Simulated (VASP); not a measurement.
Ta2InS4 in VASP: the effect of field v per ang

Ta2InS4, a slab with vacuum:

```
S Ta In
1.0
     3.31575    0.00000    0.00000
    -1.65788    2.87152    0.00000
     0.00000    0.00000   26.93680
S Ta In
4 2 1
Direct
  0.66667 0.33333 0.27843
  0.66667 0.33333 0.39375
  0.66667 0.33333 0.60625
  0.66667 0.33333 0.72157
  0.00000 0.00000 0.33609
  0.00000 0.00000 0.66391
  0.66667 0.33333 0.50000
```

Alike in all runs:

* Program: VASP 6.6.1
* Task: work function
* Functional: PBE
* Potentials or basis: VASP PAW PBE potentials, release 64 (S, Ta_pv, In_d)
* Cutoff: 520 eV
* k mesh: 9 × 9 × 1
* Occupations: fermi-dirac, width 0.05 eV
* Spin: no spin polarisation

```tsv
field v per ang	largest force (eV/Å)
-0.3	0.34
-0.1	0.31
0	?
0.1	0.31
0.3	0.34
```

Problem. What does the run with field v per ang 0 give?

Solution. Largest force 0.30 eV/Å.

Worked out: A parabola through the other rows of the largest force, of slope 3.04e-16 eV/Å per unit of field v per ang there, gives 0.31 eV/Å, against the run's 0.30.

Timing: 5 timed runs behind this took 2.8 to 5.9 min of wall time each (median 4.9 min), on one MPI rank of Intel Xeon 6975P-C (Granite Rapids). Launch command: `mpirun -np 1 vasp_std > vasp.out`. The hosts were shared, so the times are rough.
